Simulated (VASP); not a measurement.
# AlFe with LDA: from relaxation to properties, part 2 of 2

What structure does AlFe take at this level, and what are its properties? The cell is invented: it takes the structure of a Materials Project entry for AlCo (space group 221 there), with some of its atoms replaced by other elements, volume scaled by an estimate. It may not be a known or stable phase. The atoms of the start are displaced at random from the sites of a Pm-3m cell.

VASP 6.6.1, plane waves and PAW; the level of theory is named at each step.

Still holding for the runs below: The cell holds one magnetic atom, so no antiferromagnetic order fits into it.

So far, moment of the cell, from the last line of the log (μB): step 2 (rough relaxation of the start cell) 0.501; step 3 (full relaxation (LDA)) 0.730; step 5 (band structure (LDA)) 0.73. The relaxed cell has a = 2.818 Å (conventional setting).

## Step 6: Total and projected DOS (LDA) (continued)

The density of states has structure finer than the step of the table below, so its rows give means over 1 eV, whole bins alone (the curve runs from -12.0 to 7.98 eV). Peaks (eV: height): total down -2.2: 1.66, -0.8: 1.30, -0.3: 3.41, 1.6: 1.35; total up -2.7: 1.22, -2.4: 1.44, -1.4: 1.60, -0.9: 3.19; Fe d up -2.4: 0.945, -1.4: 1.33, -0.9: 2.72, 1.1: 0.956; Fe d down -2.2: 1.05, -0.8: 1.07, -0.3: 2.89, 1.6: 1.10.

States under -12.0 eV and over 8.0 eV are left out. The density of states by energy, zero at the Fermi level; means over each step; values in states/eV/cell:

| energy (eV) | total down | total up | Fe d up | Fe d down |
| --- | --- | --- | --- | --- |
| -11 | 3.9e-4 | 0.00114 | 0 | 0 |
| -10 | 0.0522 | 0.0553 | 5.3e-5 | 2.5e-5 |
| -9 | 0.0978 | 0.100 | 9.4e-4 | 8.1e-4 |
| -8 | 0.135 | 0.138 | 0.00370 | 0.00314 |
| -7 | 0.183 | 0.189 | 0.0114 | 0.00941 |
| -6 | 0.252 | 0.272 | 0.0406 | 0.0304 |
| -5 | 0.304 | 0.313 | 0.0921 | 0.0765 |
| -4 | 0.298 | 0.371 | 0.133 | 0.0885 |
| -3 | 0.700 | 0.851 | 0.471 | 0.318 |
| -2 | 0.988 | 0.974 | 0.671 | 0.629 |
| -1 | 0.917 | 1.98 | 1.69 | 0.733 |
| 0 | 1.92 | 0.673 | 0.563 | 1.65 |
| 1 | 0.256 | 0.496 | 0.372 | 0.192 |
| 2 | 0.607 | 0.354 | 0.199 | 0.432 |
| 3 | 0.215 | 0.151 | 0.0628 | 0.107 |
| 4 | 0.191 | 0.268 | 0.0883 | 0.0659 |
| 5 | 0.477 | 0.482 | 0.162 | 0.171 |
| 6 | 0.424 | 0.391 | 0.109 | 0.133 |
| 7 | 0.455 | 0.455 | 0.106 | 0.116 |

The finer mesh and the other smearing move the Fermi level by -0.02 eV from the 8×8×8 run, a small shift, which tests the Fermi level alone.

## Step 7: Core-level energies (LDA)

ICORELEVEL = 1 prints the core eigenvalues in the potential of the ground state.

INCAR

```
SYSTEM = AlFe
PREC = Accurate
ENCUT = 400
EDIFF = 1E-06
NELM = 100
ISMEAR = 1
SIGMA = 0.2
LREAL = .FALSE.
ALGO = Normal
GGA = CA
NBANDS = 12
ISPIN = 2
MAGMOM = 0.74 -0.018
LMAXMIX = 4
LORBIT = 11
LWAVE = .FALSE.
LCHARG = .FALSE.
ICORELEVEL = 1
```

POSCAR

```
AlFe
1.0
    2.8177827589      0.0000000000      0.0000000000
    0.0000000000      2.8177827589      0.0000000000
    0.0000000000      0.0000000000      2.8177827589
Fe Al
1 1
Direct
    0.5000000000      0.5000000000      0.5000000000
    0.0000000000      0.0000000000      0.0000000000
```

KPOINTS

```
Automatic mesh
0
Gamma
8 8 8
0 0 0
```

Potentials, in the order of the species: Fe and Al (LDA family, release 64).

The run is started by

```sh
$ mpirun -np 1 vasp_std
```

Run time: 6.6 s. Hardware: 1 MPI rank of Intel Xeon Platinum 8488C (Sapphire Rapids), shared host; peak memory 0.12 GiB.

These are scalar-relativistic Kohn-Sham levels of the ground state, with no core hole, so they are not binding energies.

This step gave:

| Quantity | Value |
| --- | --- |
| SCF cycles | 15 |
| bands | 12 |
| irreducible k-points | 35 |
| free energy (TOTEN) | -14.31 eV |
| Fermi energy | 8.411 eV |
| pressure | 0.009715 GPa |
| moment of the cell, from the last line of the log | 0.7302 μB |

Spin moment in the PAW sphere by atom:

| atom | spin moment in the PAW sphere (μB) |
| --- | --- |
| Fe1 | 0.740 |
| Al2 | -0.018 |

Kohn-Sham core levels. Core levels, by row:

| atom | shell | level below the Fermi level (eV) |
| --- | --- | --- |
| Fe1 | 1s | 6957 |
| Fe1 | 2s | 808.7 |
| Fe1 | 2p | 689.6 |
| Fe1 | 3s | 85.28 |
| Fe1 | 3p | 51.91 |
| Al2 | 1s | 1495 |
| Al2 | 2s | 100.8 |
| Al2 | 2p | 63.04 |

## Step 8: Zone-centre phonons (LDA)

Zone-centre modes test whether the atoms sit at a minimum within this cell. IBRION = 8 takes the force constants from linear response, which needs tightly converged orbitals.

INCAR: that of step 7 with these lines changed.

```diff
@@ -3,3 +3,3 @@
 ENCUT = 400
-EDIFF = 1E-06
+EDIFF = 1E-08
 NELM = 100
@@ -17,2 +17,3 @@
 LCHARG = .FALSE.
-ICORELEVEL = 1
+IBRION = 8
+ISIF = 2
```

POSCAR is that of step 7.

KPOINTS

```
Automatic mesh
0
Gamma
14 14 14
0 0 0
```

The run is started by

```sh
$ mpirun -np 1 vasp_std
```

It took 2.2 min on 1 MPI rank; peak memory 0.3 GiB.

Energies printed during the response cycles are not total energies of the cell.

This step gave:

```
irreducible k-points                              : 120
pressure of the cell                              : -0.4431 GPa
largest force of the cell                         : 0 eV/Å
Fermi energy                                      : 8.380 eV
moment of the cell, from the last line of the log : 0.6035 μB
```

Spin moment in the PAW sphere by atom:

| atom | spin moment in the PAW sphere (μB) |
| --- | --- |
| Fe1 | 0.618 |
| Al2 | -0.015 |

Modes at Γ, with each element's share of the kinetic energy:

| mode | frequency (cm⁻¹) | symmetry | Fe % | Al % |
| --- | --- | --- | --- | --- |
| 1 | -0.1 | acoustic | 67 | 33 |
| 2 | -0.1 | acoustic | 67 | 33 |
| 3 | -0.1 | acoustic | 67 | 33 |
| 4 | 366.0 | T1u | 33 | 67 |
| 5 | 366.0 | T1u | 33 | 67 |
| 6 | 366.0 | T1u | 33 | 67 |

Displacements in mode 5 (366.0 cm⁻¹), the largest set to 1:
```
Fe1  0.00 -0.48  0.00
Al2  0.00  1.00  0.00
```

The three acoustic modes lie within 0.1 cm⁻¹ of zero, and all others are real. By the characters of their eigenvectors the optical modes sort into (cm⁻¹) infrared active: T1u 366.

## Step 9: Elastic tensor by finite strains (LDA)

IBRION = 6 with ISIF = 3 strains the cell both ways at fixed fractional positions, and adds the ions' share afterwards from the force constants. Stress converges slowly with the basis, so the cutoff is raised.

INCAR: that of step 8 with these lines changed.

```diff
@@ -2,4 +2,4 @@
 PREC = Accurate
-ENCUT = 400
-EDIFF = 1E-08
+ENCUT = 500
+EDIFF = 1E-07
 NELM = 100
@@ -17,3 +17,6 @@
 LCHARG = .FALSE.
-IBRION = 8
-ISIF = 2
+IBRION = 6
+NFREE = 2
+POTIM = 0.015
+ISIF = 3
+NSW = 1
```

POSCAR is that of step 8.

KPOINTS

```
Automatic mesh
0
Gamma
25 25 25
0 0 0
```

The run is started by

```sh
$ mpirun -np 1 vasp_std
```

Elapsed: 80 min, on 1 MPI rank; peak memory 2.9 GiB.

The run was stopped at its time limit, by a STOPCAR file.

More ranks or a longer limit would be the way on.

## Step 10: Outcome

| Item | Value |
| --- | --- |
| relaxed volume | 11.19 Å³/atom |
| relaxed conventional cell a, b, c | 2.818, 2.818, 2.818 Å |
| space group after relaxing, within 0.02 Å | Pm-3m (No. 221) |
| moment of the cell (8×8×8 mesh) | 0.730 μB |
| largest site moment (8×8×8 mesh) | 0.74 μB on Fe1 |
| band gap | none, a metal |
| DOS at the Fermi level | 2.24 states/eV/cell |
| shallowest level of the frozen cores | Fe1 3p, 51.9 eV deep |
| highest zone-centre mode | 366 cm⁻¹ |

**Reading.** With LDA, AlFe relaxes to 11.19 Å³/atom in space group Pm-3m, comes out as a metal and keeps moments of up to 0.74 μB (8×8×8 mesh). Not obtained: elastic tensor by finite strains (LDA), because the run hit its time limit. Band structure (LDA), spin up: Of the bands kept, 3 cross the Fermi level on this path. Band structure (LDA), spin down: Of the bands kept, 3 cross the Fermi level on this path. Zone-centre phonons (LDA): The highest mode in this list at Γ, 366.0 cm⁻¹, has its largest share on Al (67 % of the kinetic energy). The k-sampling is coarse for a metal, so the Fermi level, moments, pressures and the shape of the cell carry errors. Only the typed magnetic starts were tried, so the magnetic ground state may differ and with it the other results. Modes at Γ alone can't show that the crystal is stable at other wave vectors. No search among competing phases was made. All values are for a static lattice at zero temperature.

[Lines on the potential files, build, host, timing and source positions are cut from VASP's logs without a mark.]

[Logs are printed without paths, hosts, clocks, repeated set-up lines and the standing remarks that a program may print on its own settings, such as how far it seeks lower states.]

[Hosts, paths, dates, database ids (printed as entryN), source tags and the programs' standing remarks are cut or masked in the printed files.]

[A measured line is paired with the nearest computed mode of its activity, which favours agreement.]

[In band tables of VASP the shares of atoms and orbitals are scaled to a sum of 1 inside the atoms' spheres.]
